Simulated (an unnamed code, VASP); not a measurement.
# Cross-check of SrCl2 between VASP and the unnamed code

Wanted: the spread between two codes on one cell, functional and k mesh. The cell is taken from a series of runs on this material, whose earlier steps may have relaxed, scaled, displaced or heated it; both programs get it as it stands.

Calculated with the unnamed code; plane waves, with VASP 6.6.1 beside it; BLYP with D3(BJ).

## Step 1: Set-up

The structure is cubic, space group Fm-3m (No. 225). Conventional cell: a = 6.977 Å, b = 6.977 Å, c = 6.977 Å, α = 90.00°, β = 90.00°, γ = 90.00°. Nearest to Sr lie 8 Cl at 3.02 Å. Nearest to Cl lie 4 Sr at 3.02 Å. Farther neighbours and most contacts between anions are not listed.

## Step 2: VASP: relaxation of cell and atoms, BLYP with D3(BJ)

The relaxed volume is the usual yardstick between codes: in a stiff, nearly cubic crystal its relative difference is about their pressure difference at one cell divided by the bulk modulus.

Lines of VASP's logs that name or quote its potential files are left out.

File INCAR:

```
SYSTEM = SrCl2
PREC = Accurate
ENCUT = 500
EDIFF = 1E-07
NELM = 120
ISMEAR = 0
SIGMA = 0.02
LREAL = .FALSE.
ALGO = Normal
GGA = B5
ALDAX = 1
AGGAX = 1
AGGAC = 1
ALDAC = 0
IVDW = 12
VDW_S6 = 1
VDW_S8 = 2.6996
VDW_A1 = 0.4298
VDW_A2 = 4.2359
NBANDS = 18
LORBIT = 11
LWAVE = .FALSE.
LCHARG = .FALSE.
ISIF = 3
IBRION = 2
NSW = 80
EDIFFG = -0.005
LASPH = .TRUE.
GGA_COMPAT = .FALSE.
NELMIN = 4
EFERMI = MIDGAP
```

File POSCAR:

```
SrCl2
1.0
    0.0000000000      3.4883500000      3.4883500000
    3.4883500000      0.0000000000      3.4883500000
    3.4883500000      3.4883500000      0.0000000000
Sr Cl
1 2
Direct
    0.0000000000      0.0000000000      0.0000000000
    0.2500000000      0.2500000000      0.2500000000
    0.7500000000      0.7500000000      0.7500000000
```

File KPOINTS:

```
Automatic mesh
0
Gamma
6 6 6
0 0 0
```

The projector-augmented-wave data sets are Sr_sv and Cl (PBE family, release 64).

Started as:

```
$ mpirun -np 1 vasp_std
```

Numbers of over 12 decimals in the logs are rounded to 6 here.

The program printed:

```text
[banner, memory and clock lines left out]
running    1 mpi-ranks, on    1 nodes
 distrk:  each k-point on    1 cores,    1 groups
 distr:  one band on    1 cores,    1 groups

 POSCAR found type information on POSCAR SrCl
 POSCAR found :  2 types and       3 ions
|                                                                             |
|               ----> ADVICE to this user running VASP <----                  |
|                                                                             |
|     You enforced a specific xc type in the INCAR file but a different       |
|     [... a line on the potential file left out ...]
|     I HOPE YOU KNOW WHAT YOU ARE DOING!                                     |
|                                                                             |

 LDA part: xc-table for (Slater(with rela. corr.)+VWN5), standard interpolation
 POSCAR, INCAR and KPOINTS ok, starting setup
 FFT: planning ... GRIDC
 FFT: planning ... GRID_SOFT
 FFT: planning ... GRID
 WAVECAR not read
 entering main loop
       N       E                     dE             d eps       ncg     rms          rms(c)
DAV:   1     0.139563187911E+03    0.13956E+03   -0.11211E+04   576   0.115E+03
DAV:   2    -0.342087249868E+01   -0.14298E+03   -0.14025E+03   742   0.226E+02
DAV:   3    -0.120917350322E+02   -0.86709E+01   -0.86500E+01   774   0.565E+01
DAV:   4    -0.123651648875E+02   -0.27343E+00   -0.27313E+00   998   0.854E+00
DAV:   5    -0.123687329771E+02   -0.35681E-02   -0.35675E-02   804   0.965E-01    0.122E+01
DAV:   6    -0.119489529573E+02    0.41978E+00   -0.92287E-01   664   0.520E+00    0.827E+00
DAV:   7    -0.119251927078E+02    0.23760E-01   -0.43146E-01   798   0.366E+00    0.283E+00
DAV:   8    -0.119235585197E+02    0.16342E-02   -0.64500E-02   692   0.145E+00    0.454E-01
DAV:   9    -0.119236377682E+02   -0.79249E-04   -0.29540E-03   766   0.306E-01    0.168E-01
DAV:  10    -0.119238550625E+02   -0.21729E-03   -0.35200E-04   666   0.141E-01    0.269E-02
DAV:  11    -0.119238651370E+02   -0.10074E-04   -0.23209E-05   860   0.337E-02    0.354E-02
DAV:  12    -0.119238660868E+02   -0.94981E-06   -0.46888E-06   736   0.118E-02    0.651E-03
DAV:  13    -0.119238664260E+02   -0.33919E-06   -0.14305E-06   728   0.609E-03    0.495E-03
DAV:  14    -0.119238663445E+02    0.81432E-07   -0.15133E-07   534   0.218E-03
   1 F= -.13430025E+02 E0= -.13430025E+02  d E =-.134300E+02
 curvature:   0.00 expect dE= 0.000E+00 dE for cont linesearch  0.000E+00
 trial: gam= 0.00000 g(F)=  0.473E-50 g(S)=  0.592E-03 ort = 0.000E+00 (trialstep = 0.100E+01)
 search vector abs. value=  0.592E-03
 bond charge predicted
       N       E                     dE             d eps       ncg     rms          rms(c)
DAV:   1    -0.119200529997E+02    0.38134E-02   -0.90457E-02   748   0.197E+00    0.454E-01
DAV:   2    -0.119166684041E+02    0.33846E-02   -0.87147E-03   684   0.529E-01    0.161E-01
DAV:   3    -0.119159522591E+02    0.71615E-03   -0.21119E-03   986   0.258E-01    0.102E-01
DAV:   4    -0.119159575219E+02   -0.52628E-05   -0.12517E-04  1050   0.589E-02    0.664E-02
DAV:   5    -0.119159828809E+02   -0.25359E-04   -0.84115E-05  1048   0.400E-02    0.144E-02
DAV:   6    -0.119159817621E+02    0.11188E-05   -0.39198E-06   734   0.140E-02    0.352E-03
DAV:   7    -0.119159819061E+02   -0.14398E-06   -0.63319E-07   794   0.386E-03    0.120E-03
DAV:   8    -0.119159820145E+02   -0.10837E-06   -0.11783E-08   398   0.796E-04    0.207E-04
DAV:   9    -0.119159820085E+02    0.59890E-08   -0.28563E-09   348   0.375E-04
   2 F= -.13430306E+02 E0= -.13430306E+02  d E =-.280827E-03
 trial-energy change:   -0.000281  1 .order   -0.000301   -0.000592   -0.000010
 step:   1.0212(harm=  1.0167)  dis= 0.00000  next Energy=   -13.430306 (dE=-0.281E-03)
 reached required accuracy - stopping structural energy minimisation
```

From OUTCAR (step 2):

```text
ion  position               nearest neighbor table
   1  0.000  0.000  0.000-   3 3.02   3 3.02   3 3.02   2 3.02   3 3.02   2 3.02   2 3.02   2 3.02

  LATTYP: Found a face centered cubic cell.
 ALAT       =     6.9767000000

 Subroutine GETGRP returns: Found 48 space group operations
 (whereof 48 operations were pure point group operations)

The static configuration has the point symmetry O_h .

 Found     16 irreducible k-points:

   k-points           NKPTS =     16   k-points in BZ     NKDIM =     16   number of bands    NBANDS=     18

   dimension x,y,z NGX =    36 NGY =   36 NGZ =   36
   dimension x,y,z NGXF=    72 NGYF=   72 NGZF=   72

   ENCUT  =  500.0 eV  36.75 Ry    6.06 a.u.   8.99  8.99  8.99*2*pi/ulx,y,z

   NELECT =      24.0000    total number of electrons

 k-points in reciprocal lattice and weights: Automatic mesh
   0.00000000  0.00000000  0.00000000       0.005
   0.16666667  0.00000000  0.00000000       0.037
   0.33333333  0.00000000  0.00000000       0.037
   0.50000000  0.00000000  0.00000000       0.019
   0.16666667  0.16666667  0.00000000       0.028
   0.33333333  0.16666667  0.00000000       0.111
   0.50000000  0.16666667  0.00000000       0.111
  -0.33333333  0.16666667  0.00000000       0.111
  -0.16666667  0.16666667  0.00000000       0.056
[...]
-0.33333333  0.33333333  0.16666667       0.111
  -0.33333333  0.50000000  0.16666667       0.056

 Edisp (eV)   -1.50616

 average (electrostatic) potential at core
       1 -38.6839       2 -92.4389       3 -92.4389

 E-fermi :   3.2023

 k-point     1 :       0.0000    0.0000    0.0000
  band No.  band energies     occupation
    ...
      8      -1.6256      2.00000
      9      -1.6256      2.00000
     10       0.1634      2.00000
     11       0.1634      2.00000
     12       0.1634      2.00000
     13       5.9048      0.00000
     14       6.5889      0.00000
     15       6.5889      0.00000
     16       9.5848      0.00000
     17       9.5848      0.00000
    ...

 k-point     2 :       0.1667    0.0000    0.0000
  band No.  band energies     occupation
    ...
      8      -1.5241      2.00000
      9      -1.4385      2.00000
     10      -0.1453      2.00000
     11       0.0151      2.00000
     12       0.0151      2.00000
     13       6.4945      0.00000
     14       6.7915      0.00000
     15       6.7915      0.00000
     16       8.5372      0.00000
     17       9.2506      0.00000
    ...

 k-point     3 :       0.3333    0.0000    0.0000
  band No.  band energies     occupation
    ...
      8      -1.2688      2.00000
      9      -1.0824      2.00000
     10      -0.6630      2.00000
     11      -0.3127      2.00000
     12      -0.3127      2.00000
     13       7.0990      0.00000
     14       7.0990      0.00000
     15       7.3747      0.00000
     16       8.5408      0.00000
     17       9.0763      0.00000
    ...

 Edisp (eV)   -1.51432

  Total      -0.00182    -0.00182    -0.00182     0.00000     0.00000     0.00000
  in kB      -0.03460    -0.03460    -0.03460     0.00000     0.00000     0.00000
  external pressure =       -0.03 kB  Pullay stress =        0.00 kB

  energy-cutoff  :      500.00
  volume of cell :       84.44
      direct lattice vectors                 reciprocal lattice vectors
     0.000000000  3.482136574  3.482136574    -0.143590003  0.143590003  0.143590003
     3.482136574 -0.000000000  3.482136574     0.143590003 -0.143590003  0.143590003
     3.482136574  3.482136574 -0.000000000     0.143590003  0.143590003 -0.143590003

 POSITION                                       TOTAL-FORCE (eV/Angst)
 -----------------------------------------------------------------------------------
      3.48214      6.96427      3.48214         0.000000      0.000000      0.000000
      1.74107      1.74107      1.74107        -0.000000     -0.000000     -0.000000
      5.22320      5.22320      5.22320         0.000000     -0.000000      0.000000
 -----------------------------------------------------------------------------------
    total drift:                                0.000000      0.000000      0.000000

  FREE ENERGIE OF THE ION-ELECTRON SYSTEM (eV)
  ---------------------------------------------------
  free  energy   TOTEN  =       -13.4303062877 eV

  energy  without entropy=      -13.4303062877  energy(sigma->0) =      -13.43030629

 reached required accuracy - stopping structural energy minimisation

 total charge
# of ion       s       p       d       tot
------------------------------------------
    1        1.996   5.786   0.156   7.938
    2        1.608   3.595   0.000   5.203
    3        1.608   3.595   0.000   5.203
--------------------------------------------------
tot          5.212  12.976   0.156  18.344

[... 3 further parts left out ...]
```

CONTCAR:

```
SrCl2
   1.00000000000000
     0.0000000000000000    3.4821365738163457    3.4821365738163457
     3.4821365738163457   -0.0000000000000000    3.4821365738163457
     3.4821365738163457    3.4821365738163457   -0.0000000000000000
  Sr              Cl
     1     2
Direct
     1.0000000000000000    0.0000000000000000    1.0000000000000000
     0.2500000000000000    0.2500000000000000    0.2500000000000000
     0.7500000000000000    0.7500000000000000    0.7500000000000000
```

## Step 3: unnamed code: relaxation of cell and atoms, BLYP with D3(BJ)

The unnamed code runs on its default PAW (the set named soft_2) files.

The same cell, functional (in two slightly different forms), mesh and smearing now go to the unnamed code, which takes its cutoff from its data sets.

File input.yaml:

```yaml
crystal:
  lattice:
    - [0.0, 3.48835, 3.48835]
    - [3.48835, 0.0, 3.48835]
    - [3.48835, 3.48835, 0.0]
  atoms:
    - { symbol: Sr, position: [0.0, 0.0, 0.0] }
    - { symbol: Cl, position: [0.25, 0.25, 0.25] }
    - { symbol: Cl, position: [0.75, 0.75, 0.75] }
kpoints:
  mp_grid: { grid: [6, 6, 6] }
hamiltonian:
  xc: blyp
  dispersion: d3bj
scf:
  occupations: { method: gaussian, width: 0.02 }
output:
  forces: true
  stress: true
  eigenvalues: true
relax:
  adjacent_minimum: "off"
  f_tol: 0.005
  max_steps: 60
  cell: { stress_tol: 0.03 }
```

Started as:

```
$ dft run input.yaml --threads 4 --pin off --max-ram 8192MiB --backend cpu --events-out ev --progress --plain --runs-dir out
```

The program printed:

```text
Engine: dft, x86_64-unknown-linux-gnu
Pseudopotentials: kind: paw
Pseudopotential: Sr, paw, valence charge 10, recommended cutoff 420 eV (normal), Sr.paw
Pseudopotential: Cl, paw, valence charge 7, recommended cutoff 420 eV (normal), Cl.paw
Functional definition: BLYP
  parameter beta = 0.0042
  parameter a = 0.04918
  parameter b = 0.132
  parameter c = 0.2533
  parameter d = 0.349
  exchange = b88_x(beta = beta)
  correlation = lyp_c(a = a, b = b, c = c, d = d)
Crystal: 3 atoms, lattice volume = 84.897 Å³
Basis set: ecut = 420 eV, 1639 PW (Γ), exchange–correlation on 72×72×72 points (8 copies of the dense FFT grid, shifted against one another)
Bands: 16, of which v1, the nominal top of the filled ones, is band 12 counted from 1 (11 counted from 0)
Symmetry: 48 space group operations
Space group: Fm-3m (ITA 225), of the structure as read, at distance tolerance 4.4e-5 Å
k-points: 16 of 216
Non-local potential: Sr, projectors of the file, l = 0: 3, l = 1: 2, l = 2: 2
Non-local potential: Cl, projectors of the file, l = 0: 2, l = 1: 2, l = 2: 2
PAW form: soft (Blöchl's): semilocal exchange-correlation on the pseudo side does not see the compensation charge
PAW frozen core: Sr, regenerated for the run's functional, and the local potential with it (the file was generated under x = pbe(κ = 0.804, μ = 0.219515), c = pbe(β = 0.066725))
PAW frozen core: Cl, regenerated for the run's functional, and the local potential with it (the file was generated under x = pbe(κ = 0.804, μ = 0.219515), c = pbe(β = 0.066725))
PAW one-centre angular grid: Sr, 110 points (default); XC on 64 Gauss nodes
PAW one-centre angular grid: Cl, 110 points (default); XC on 64 Gauss nodes
Initial density: superposition of atomic densities (neutral atoms: chi_scale 0, normalization atom), corrected by the library's trained network
Initial wavefunctions: pseudopotential atomic-orbital guess
Functional: x = b88, c = lyp
SCF iter   1: F=—  HF=-5735.066364 eV  |F-HF|=—  |Δ(HF+E_count)|=         —  Δρ=5.03e-3  dr2=1.98e-2  ethr=1.77e-3  ⟨swp⟩=9.6  Hψ=1893  notcnv=0
preconditioner: auto → none  [insulator: Δε(μ)=5.445 eV  Ē_g=14.141 eV  σ=0.020 eV  W_gap=1.00  n_scr=14 (ndim 8)  ℏωp=18.9 eV  f_vac=0.093  D(μ)=0.00/eV (n_scr^D=0)  ε∞_Penn≈2.8]
SCF iter   2: F=—  HF=-5735.060529 eV  |F-HF|=—  |Δ(HF+E_count)|=   5.83e-3  Δρ=1.20e-3  dr2=8.27e-4  ethr=8.23e-5  ⟨swp⟩=2.3  Hψ=575  notcnv=0
SCF iter   3: F=—  HF=-5735.060359 eV  |F-HF|=—  |Δ(HF+E_count)|=   1.70e-4  Δρ=5.73e-4  dr2=1.03e-4  ethr=3.45e-6  ⟨swp⟩=2.2  Hψ=435  notcnv=0
SCF iter   4: F=—  HF=-5735.060359 eV  |F-HF|=—  |Δ(HF+E_count)|=   3.06e-7  Δρ=1.81e-4  dr2=1.01e-5  ethr=4.29e-7  ⟨swp⟩=2.0  Hψ=395  notcnv=0
SCF iter   5: F=—  HF=-5735.060391 eV  |F-HF|=—  |Δ(HF+E_count)|=   3.28e-5  Δρ=2.62e-5  dr2=1.92e-7  ethr=4.21e-8  ⟨swp⟩=2.9  Hψ=461  notcnv=0
SCF iter   6: F=-5735.060391 eV  HF=-5735.060391 eV  |F-HF|=2.64e-11  |Δ(HF+E_count)|=   1.34e-7  Δρ=1.98e-6  dr2=1.67e-9  ethr=4.17e-10  ⟨swp⟩=7.1  Hψ=1336  notcnv=0
SCF 1 converged in 6 iterations: F = -5735.060391 eV  dr2 = 1.67e-9
  greatest PAW one-centre occupation: 0.987 electrons in one spin orbital (limit 2), on the Sr atom at site 0 (counted from 0), in its partial waves of l = 0
relax step   1: F+E_penalty+E_count = -5735.06039149 eV  Δ(F+E_penalty+E_count) = +0.000e0 eV  max|allowed force component| = 7.710e-19 eV/Å  Δτ_max = 0.0000 Å  P = -0.190 GPa  Ω = 84.897 Å³  (6 SCF iters, dr2 threshold 1.00e-7 eV, accepted)
[...]
relax step   2: F+E_penalty+E_count = -5735.06066507 eV  Δ(F+E_penalty+E_count) = -2.736e-4 eV  max|allowed force component| = 1.638e-17 eV/Å  Δτ_max = 0.0000 Å  P = -0.000 GPa  Ω = 84.463 Å³  energy of the carried Pulay correction = +1.512e-5 eV  (4 SCF iters, dr2 threshold 9.05e-8 eV, accepted)
[...]
relax step   3: F+E_penalty+E_count = -5735.06065192 eV  Δ(F+E_penalty+E_count) = +1.315e-5 eV  max|allowed force component| = 1.561e-17 eV/Å  Δτ_max = 0.0000 Å  P = -0.000 GPa  Ω = 84.463 Å³  stress off target by 6.69e-5 GPa  SCF on the basis re-selected at this cell (its energy is not comparable with the rows above)  (6 SCF iters)
basis re-selected at this cell: Δ(F+E_penalty+E_count) = +1.315e-5 eV, ΔP = -0.000 GPa vs the last step (what re-selecting the basis moved, of the pressure what is left beyond the Pulay correction that the steps carried, after the strain that the cell walked since its last selection, with what the two solves' SCF thresholds leave and, on support functions, any second-order correction that the steps lacked; it is no m [...]
SCF converged after 6 iterations
Free energy (F): -5735.060652 eV
Harris-Foulkes:  -5735.060652 eV  (|F-HF|=7.28e-12)
Internal energy: -5735.060652 eV  (E = F + TS)
E sigma→0 (E₀):  -5735.060652 eV
Fermi energy:    6.150512 eV
--- Per-component energies (eV) ---
  E_band       = -138.775302
  E_kinetic    = 570.699645
  E_local      = -1184.612593  (includes V_loc(G=0)·N_el)
  E_nonlocal   = 261.948004
  E_hartree    = 325.500971
  E_xc         = -385.514887
  E_vxc        = -401.490164  (∫ρ·V_xc dr)
  E_paw        = -4040.729297  (= ΣΔE_a)
  E_vpaw       = -36.322321  (= ΣTr[D̂ρ^β])
  E_aug_tail   = 0.000187  (compensation charges beyond the density's cutoff)
  E_ewald      = -1280.950421
  E_disp       = -1.514151  (pairwise vdW)
  E_core_change = 0.111890  (= ΣΔE_core)
  E_smearing   = -0.000000  (= −TS)
  E_closure    = -0.000000  (closes the sum)
  Σ components = -5735.060652   (vs F -5735.060652, Δ=0.00e0)
--- Forces (eV/Å), atoms counted from 1 ---
  atom   1  Sr    -0.00000000    -0.00000000    -0.00000000
  atom   2  Cl     0.00000000     0.00000000     0.00000000
  atom   3  Cl    -0.00000000    -0.00000000    -0.00000000
  max |Σ_I F_I| component: 2.89e-18 eV/Å
--- Stress (GPa, compression-positive) ---
       -0.000067      -0.000000       0.000000
       -0.000000      -0.000067      -0.000000
       -0.000000      -0.000000      -0.000067
  P = ⅓ Tr σ = -0.0001 GPa (-0.001 kbar)
--- Band table (eV; the first three rows and the last of 16) ---
  k-point 0: bands = [... 8 lower, 1.3396, 3.1216, 3.1216, 3.1216, 8.8454, 9.5603, 9.5603, 12.4715]
  k-point 1: bands = [... 8 lower, 1.5250, 2.8131, 2.9742, 2.9742, 9.4373, 9.7639, 9.7639, 11.4744]
  k-point 2: bands = [... 8 lower, 1.8777, 2.2961, 2.6474, 2.6474, 10.0761, 10.0761, 10.3284, 11.4825]
  k-point 15: bands = [... 8 lower, 1.9087, 2.6322, 3.1174, 3.3850, 9.4287, 10.5867, 10.7029, 10.9015]
--- Relaxed structure (2 steps of the walk, 2 accepted, 1 SCFs on fresh bases) ---
  F+E_penalty+E_count = -5735.06065192 eV   max|allowed force component| = 1.561e-17 eV/Å   (the final SCF, on the basis selected at the relaxed cell)
  cell:  # Å, volume = 84.4633 Å³
    - [0, 3.482406, 3.482406]
    - [3.482406, 0, 3.482406]
    - [3.482406, 3.482406, 0]
  atoms:
    - { symbol: Sr, position: [0, 0, 0] }
    - { symbol: Cl, position: [0.25, 0.25, 0.25] }
    - { symbol: Cl, position: [0.750000, 0.750000, 0.750000] }
```

The job ended after 2.7 s (4 threads of Intel Xeon at 2.70GHz, shared host; peak memory 0.38 GiB).

The column dr2 measures how far the density is from self-consistency, as an energy; F and HF (Harris–Foulkes) agree once it is small.

## Step 4: Differences

Known differences besides the potentials themselves: the cutoff is 420 eV in the unnamed code and 500 eV in VASP; the unnamed code makes its cores anew for this functional, VASP keeps those of its PBE data sets; VASP's log shows a relativistic correction to its local exchange, the unnamed code's none; the unnamed code adds a Pulay correction to the stress that steers its cell, VASP none. Total energies have different zeros and are not compared.

Both answers:

| quantity | unnamed code | VASP | difference |
| --- | --- | --- | --- |
| volume (Å³) | 84.46 | 84.44 | +0.02 % |
| edge a after relaxation, in the typed setting (Å) | 4.925 | 4.925 | +0.01 % |

## Step 5: Results

```yaml
difference_in_volume_relaxation_of_cell_and_atoms_blyp_with_d3_bj: 0.023 %
```

The difference in volume is 0.023 % (relaxation of cell and atoms, BLYP with D3(BJ)), within the 1.2 % picked in this series as the mark of a large difference, as far as the stopping tolerances let one tell. How closely two codes agree says nothing of how well the functional describes the real material.

[Lines on the potential files, build, host, timing and source positions are cut from VASP's logs without a mark.]

[Logs are printed without paths, hosts, clocks, repeated set-up lines and the standing remarks that a program may print on its own settings, such as how far it seeks lower states.]

[Hosts, paths, dates, database ids (printed as entryN), source tags and the programs' standing remarks are cut or masked in the printed files.]

[VASP runs that did not converge can be left out without a line of their own.]
